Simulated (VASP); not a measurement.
# TiHg (P4/mmm) in VASP: notebook

Runs on TiHg. Level: r2SCAN. Tasks: single point.

Program: VASP 6.6.1. These are calculated values, not measurements. Logs are shortened: lines on timing, memory, paths and dates and some standing lists are left out, and cuts for length are marked.

## 1. The cell of the first run

The structure is tetragonal, space group P4/mmm (No. 123). Conventional cell: a = 3.014 Å, b = 3.014 Å, c = 4.149 Å, α = 90.00°, β = 90.00°, γ = 90.00°. Ti (site symmetry 4/mmm) has 8 Hg at 2.97 Å and 4 Ti at 3.01 Å within 3.9 Å. Hg (site symmetry 4/mmm) has 8 Ti at 2.97 Å and 4 Hg at 3.01 Å within 3.9 Å.

## 2. Single point, r2SCAN (volume scaled by 1.03, then relaxed in part)

File POSCAR:

```
TiHg
1.0
    3.0144609302      0.0000000000      0.0000000000
    0.0000000000      3.0144609302      0.0000000000
    0.0000000000      0.0000000000      4.1493046239
Ti Hg
1 1
Direct
    0.5000000000      0.5000000000      0.5000000000
    0.0000000000      0.0000000000      0.0000000000
```

File INCAR.step1:

```
SYSTEM = TiHg
PREC = Accurate
ENCUT = 550
ISMEAR = 0
SIGMA = 0.1
LREAL = .FALSE.
LASPH = .TRUE.
NELM = 120
NBANDS = 19
GGA = PE
ALGO = Normal
EDIFF = 1E-5
LWAVE = .TRUE.
LCHARG = .FALSE.
GGA_COMPAT = .FALSE.
```

File INCAR.step2:

```
SYSTEM = TiHg
PREC = Accurate
ENCUT = 550
EDIFF = 1E-6
ISMEAR = 0
SIGMA = 0.1
LREAL = .FALSE.
LASPH = .TRUE.
NELM = 120
ALGO = Normal
ISIF = 2
LWAVE = .FALSE.
LCHARG = .FALSE.
METAGGA = R2SCAN
LMIXTAU = .TRUE.
NBANDS = 19
ISTART = 1
GGA_COMPAT = .FALSE.
```

File KPOINTS:

```
Automatic mesh
0
G
  14 14 10
  0 0 0
```

Potentials or basis: VASP PAW PBE potentials, release 64 (Ti_sv, Hg).

On the command line:

```console
cat potpaw_PBE.64/Ti_sv/POTCAR potpaw_PBE.64/Hg/POTCAR > POTCAR
cp INCAR.step1 INCAR
mpirun -np 1 vasp_std > vasp.out
cp INCAR.step2 INCAR
mpirun -np 1 vasp_std > vasp.out
```

OUTCAR:

```text
SYSTEM = TiHg
   PREC = Accurate
   ENCUT = 550
   EDIFF = 1E-6
   ISMEAR = 0
   LREAL = .FALSE.
   LASPH = .TRUE.
   NELM = 120
   ISIF = 2
   METAGGA = R2SCAN
   ISTART = 1

 ion  position               nearest neighbor table
   1  0.500  0.500  0.500-   2 2.97   2 2.97   2 2.97   2 2.97   2 2.97   2 2.97   2 2.97   2 2.97

   2  0.000  0.000  0.000-   1 2.97   1 2.97   1 2.97   1 2.97   1 2.97   1 2.97   1 2.97   1 2.97

  LATTYP: Found a simple tetragonal cell.
 ALAT       =     3.0144609302
 C/A-ratio  =     1.3764665458

  Lattice vectors:

 A1 = (   3.0144609302,   0.0000000000,   0.0000000000)
 A2 = (   0.0000000000,   3.0144609302,   0.0000000000)
 A3 = (   0.0000000000,   0.0000000000,   4.1493046239)

Analysis of symmetry for initial positions (statically):
=====================================================================
 Subroutine PRICEL returns:
 Original cell was already a primitive cell.

 Routine SETGRP: Setting up the symmetry group for a
 simple tetragonal supercell.

 Subroutine GETGRP returns: Found 16 space group operations
 (whereof 16 operations were pure point group operations)
 out of a pool of 16 trial point group operations.

The static configuration has the point symmetry D_4h.

Analysis of symmetry for dynamics (positions and initial velocities):
=====================================================================
 Subroutine PRICEL returns:
 Original cell was already a primitive cell.

 Routine SETGRP: Setting up the symmetry group for a
 simple tetragonal supercell.

 Subroutine GETGRP returns: Found 16 space group operations
 (whereof 16 operations were pure point group operations)
 out of a pool of 16 trial point group operations.

The dynamic configuration has the point symmetry D_4h.

 Subroutine INISYM returns: Found 16 space group operations
 (whereof 16 operations are pure point group operations),
 and found     1 'primitive' translations

----------------------------------------------------------------------------------------

                                     Primitive cell

  volume of cell :      37.7046

  direct lattice vectors                    reciprocal lattice vectors
     3.014460930  0.000000000  0.000000000     0.331734271  0.000000000  0.000000000
     0.000000000  3.014460930  0.000000000     0.000000000  0.331734271  0.000000000
     0.000000000  0.000000000  4.149304624     0.000000000  0.000000000  0.241004238

  length of vectors
     3.014460930  3.014460930  4.149304624     0.331734271  0.331734271  0.241004238

  position of ions in fractional coordinates (direct lattice)
     0.500000000  0.500000000  0.500000000
     0.000000000  0.000000000  0.000000000

  ion indices of the primitive-cell ions
   primitive index   ion index
                 1           1
                 2           2

----------------------------------------------------------------------------------------

 KPOINTS: Automatic mesh

Automatic generation of k-mesh.
 Grid dimensions read from file:
 generate k-points for:   14   14   10

 Generating k-lattice:

  Cartesian coordinates                     Fractional coordinates (reciprocal lattice)
     0.023695305  0.000000000  0.000000000     0.071428571  0.000000000  0.000000000
     0.000000000  0.023695305  0.000000000     0.000000000  0.071428571  0.000000000
     0.000000000  0.000000000  0.024100424     0.000000000  0.000000000  0.100000000

  Length of vectors
     0.023695305  0.023695305  0.024100424

  Shift w.r.t. Gamma in fractional coordinates (k-lattice)
     0.000000000  0.000000000  0.000000000

 Subroutine IBZKPT returns following result:
 ===========================================

 Found    216 irreducible k-points:

 Following reciprocal coordinates:
            Coordinates               Weight
  0.000000  0.000000  0.000000      1.000000
  0.071429  0.000000  0.000000      4.000000
  0.142857  0.000000  0.000000      4.000000
  0.214286  0.000000  0.000000      4.000000
  0.285714  0.000000  0.000000      4.000000
  0.357143  0.000000  0.000000      4.000000
[... 16 lines left out ...]
  0.285714  0.214286  0.000000      8.000000
  0.357143  0.214286  0.000000      8.000000
 [... further k-points ...]
   k-points           NKPTS =    216   k-points in BZ     NKDIM =    216   number of bands    NBANDS=     19
   number of dos      NEDOS =    301   number of ions     NIONS =      2
   total plane-waves  NPLWV =  18432
   dimension x,y,z NGX =    24 NGY =   24 NGZ =   32
   dimension x,y,z NGXF=    48 NGYF=   48 NGZF=   64
   ions per type =               1   1
   NGX,Y,Z   is equivalent  to a cutoff of  13.24, 13.24, 12.82 a.u.
   NGXF,Y,Z  is equivalent  to a cutoff of  26.47, 26.47, 25.64 a.u.
 SYSTEM =  TiHg
   PREC   = accura    normal or accurate (medium, high low for compatibility)
   ISTART =      1    job   : 0-new  1-cont  2-samecut
   ICHARG =      0    charge: 1-file 2-atom 10-const
   ISPIN  =      1    spin polarized calculation?
   LNONCOLLINEAR =      F non collinear calculations
   LSORBIT =      F    spin-orbit coupling
   LASPH  =      T    aspherical Exc in radial PAW
   ENCUT  =  550.0 eV  40.42 Ry    6.36 a.u.   5.76  5.76  7.93*2*pi/ulx,y,z
   NELM   =    120;   NELMIN=  2; NELMDL=  0     # of ELM steps
   EDIFF  = 0.1E-05   stopping-criterion for ELM
   LREAL  =      F    real-space projection
   EDIFFG = 0.1E-04   stopping-criterion for IOM
   NSW    =      0    number of steps for IOM
   IBRION =     -1    ionic relax: 0-MD 1-quasi-New 2-CG
   NFREE  =      0    steps in history (QN), initial steepest desc. (CG)
   ISIF   =      2    stress and relaxation
   ISYM   =      2    0-nonsym 1-usesym 2-fastsym
   POTIM  = 0.5000    time-step for ionic-motion
   TEBEG  =    0.0;   TEEND  =   0.0 temperature during run
   PSTRESS=    0.0 pullay stress
   NELECT =      24.0000    total number of electrons
   NUPDOWN=      -1.0000    fix difference up-down
   EMIN   =  10.00;   EMAX   =-10.00  energy-range for DOS
   EFERMI =   0.00;   METHOD = LEGACY
   ISMEAR =     0;   SIGMA  =   0.10  broadening in eV -4-tet -1-fermi 0-gaus
   EFERMI_NEDOS =   21; number of points for ismear=-14 and -15
   IALGO  =     38    algorithm
   IMIX   =      4    mixing-type and parameters
     AMIX     =   0.40;   BMIX     =  1.00
     AMIX_MAG =   1.60;   BMIX_MAG =  1.00
  volume/ion in A,a.u.               =      18.85       127.22
  Fermi-wavevector in a.u.,A,eV,Ry     =   1.408252  2.661210 26.982715  1.983174
  Thomas-Fermi vector in A             =   2.530429
   LORBIT       =      0    0 simple, 1 ext, 2 COOP (PROOUT), +10 PAW based schemes
   METAGGA = R2SCAN    functional components
   LHFCALC =     F    Hartree Fock is set to
   AEXX    =    0.0000 exact exchange contribution
   IVDW    =     0    specifies the selected vdW correction
   LEPSILON=     F    determine dielectric tensor
   LRPA    =     F    only Hartree local field effects (RPA)
 non-spin polarized calculation
 Gauss-broadening in eV      SIGMA  =   0.10
  energy-cutoff  :      550.00
  volume of cell :       37.70
 maximum number of plane-waves:      1132
 NGX is ok and might be reduce to    24
   NGX = 11   NGY = 11   NGZ = 15

 number of electron      24.0000001 magnetization

 Free energy of the ion-electron system (eV)
  ---------------------------------------------------
  ext. energy  EPLUGINS =         0.00000000
  ---------------------------------------------------
  free energy    TOTEN  =       -62.40810197 eV

  energy without entropy =      -62.39720798  energy(sigma->0) =      -62.40265497

 E-fermi :   6.1179     XC(G=0): -12.5681

 val. band max:        6.1150923888   @ k =   0.4286   0.4286   0.0000
 cond. band min:       6.1222639533   @ k =   0.3571   0.0714   0.5000
 fundamental gap:      0.0071715646
 Fermi energy:         6.1178860870

 k-point     1 :       0.0000    0.0000    0.0000
  band No.  band energies     occupation
      1     -53.4130      2.00000
      2     -28.8088      2.00000
      3     -28.3879      2.00000
      4     -28.3879      2.00000
      5      -3.5640      2.00000
      6      -2.7902      2.00000
[... 11 lines left out ...]
     18      15.2947      0.00000
     19      15.2947      0.00000

 k-point     2 :       0.0714    0.0000    0.0000
  band No.  band energies     occupation
      1     -53.4116      2.00000
      2     -28.8075      2.00000
      3     -28.4014      2.00000
      4     -28.3868      2.00000
      5      -3.4557      2.00000
      6      -2.7410      2.00000
[... 11 lines left out ...]
     18      14.7121      0.00000
     19      15.4976      0.00000

 k-point     3 :       0.1429    0.0000    0.0000
  band No.  band energies     occupation
      1     -53.4077      2.00000
      2     -28.8038      2.00000
      3     -28.4391      2.00000
      4     -28.3838      2.00000
      5      -3.1778      2.00000
      6      -2.5566      2.00000
[... 11 lines left out ...]
     18      13.9344      0.00000
     19      16.0742      0.00000

 k-point     4 :       0.2143    0.0000    0.0000
  band No.  band energies     occupation
      1     -53.4022      2.00000
      2     -28.7985      2.00000
      3     -28.4932      2.00000
      4     -28.3794      2.00000
      5      -2.9035      2.00000
      6      -2.1008      2.00000
[... 11 lines left out ...]
     18      13.6841      0.00000
     19      16.9533      0.00000

 k-point     5 :       0.2857    0.0000    0.0000
  band No.  band energies     occupation
      1     -53.3960      2.00000
      2     -28.7926      2.00000
      3     -28.5528      2.00000
      4     -28.3746      2.00000
      5      -2.7300      2.00000
      6      -1.8657      2.00000
[... 11 lines left out ...]
     18      13.6116      0.00000
     19      18.0597      0.00000
[... 334 lines left out ...]
      2     -28.7766      2.00000
      3     -28.6489      2.00000
      4     -28.4143      2.00000
      5      -2.1184      2.00000
      6      -2.1126      2.00000
[... 11 lines left out ...]
     18      14.9797      0.00000
     19      16.1066      0.00000

 k-point    22 :       0.2143    0.2143    0.0000
  band No.  band energies     occupation
      1     -53.3915      2.00000
      2     -28.7877      2.00000
      3     -28.4862      2.00000
      4     -28.4786      2.00000
      5      -1.9734      2.00000
      6      -1.9728      2.00000
[... 11 lines left out ...]
     18      12.1567      0.00000
     19      14.4995      0.00000

 k-point    23 :       0.2857    0.2143    0.0000
  band No.  band energies     occupation
      1     -53.3854      2.00000
      2     -28.7815      2.00000
      3     -28.5410      2.00000
      4     -28.4760      2.00000
      5      -1.9580      2.00000
      6      -1.7853      2.00000
[... 11 lines left out ...]
     18      12.6352      0.00000
     19      14.6992      0.00000

 k-point    24 :       0.3571    0.2143    0.0000
  band No.  band energies     occupation
      1     -53.3799      2.00000
      2     -28.7759      2.00000
      3     -28.5930      2.00000
      4     -28.4706      2.00000
      5      -1.9919      2.00000
      6      -1.9631      2.00000
[... 11 lines left out ...]
     18      13.2165      0.00000
     19      15.1599      0.00000

 [... further k-points ...]

------------------------ aborting loop because EDIFF is reached ----------------------------------------

  FORCE on cell =-STRESS in cart. coord.  units (eV):
  Direction    XX          YY          ZZ          XY          YZ          ZX
  --------------------------------------------------------------------------------------
  -------------------------------------------------------------------------------------
  Total       -0.5957172     -0.5957172     -0.6548116      0.0000000     -0.0000000      0.0000000
  in kB      -25.3137269    -25.3137269    -27.8248147      0.0000000     -0.0000000      0.0000000
  external PRESSURE =     -26.1507562 kB  Pullay stress =       0.0000000 kB

 VOLUME and BASIS-vectors are now :
 -----------------------------------------------------------------------------
  energy-cutoff  :      550.00
  volume of cell :       37.70
      direct lattice vectors                 reciprocal lattice vectors
     3.014460930  0.000000000  0.000000000     0.331734271  0.000000000  0.000000000
     0.000000000  3.014460930  0.000000000     0.000000000  0.331734271  0.000000000
     0.000000000  0.000000000  4.149304624     0.000000000  0.000000000  0.241004238

 POSITION                                       TOTAL-FORCE (eV/Angst)
 -----------------------------------------------------------------------------------
      1.50723      1.50723      2.07465         0.000000      0.000000      0.000000
      0.00000      0.00000      0.00000         0.000000      0.000000      0.000000
 -----------------------------------------------------------------------------------
    total drift:                                0.000000      0.000000     -0.000000

  FREE ENERGIE OF THE ION-ELECTRON SYSTEM (eV)
  ---------------------------------------------------
  free  energy   TOTEN  =       -62.4081019689 eV

  energy  without entropy=      -62.3972079784  energy(sigma->0) =      -62.40265497
```

Wall time 9.1 min (1 thread of Intel Xeon 8259CL, shared host); peak memory 0.3 GiB.

Results:

| Item | Value |
| --- | --- |
| Free energy | -62.4081 eV |
| Pressure | -2.6 GPa |
| Band gap on the k mesh | zero (band 12 reaches 6.84 eV, above the bottom of band 13 at 5.76 eV) |

Stress tensor (GPa, compression positive):
```
-2.53  0.00  0.00
 0.00 -2.53  0.00
 0.00  0.00 -2.78
```

Caveat: the PAW data sets were made with another functional, which shifts forces and pressure a little; spin-orbit coupling is left out, which moves the levels of the heavy elements.

(Continued in part 2 of 3.)
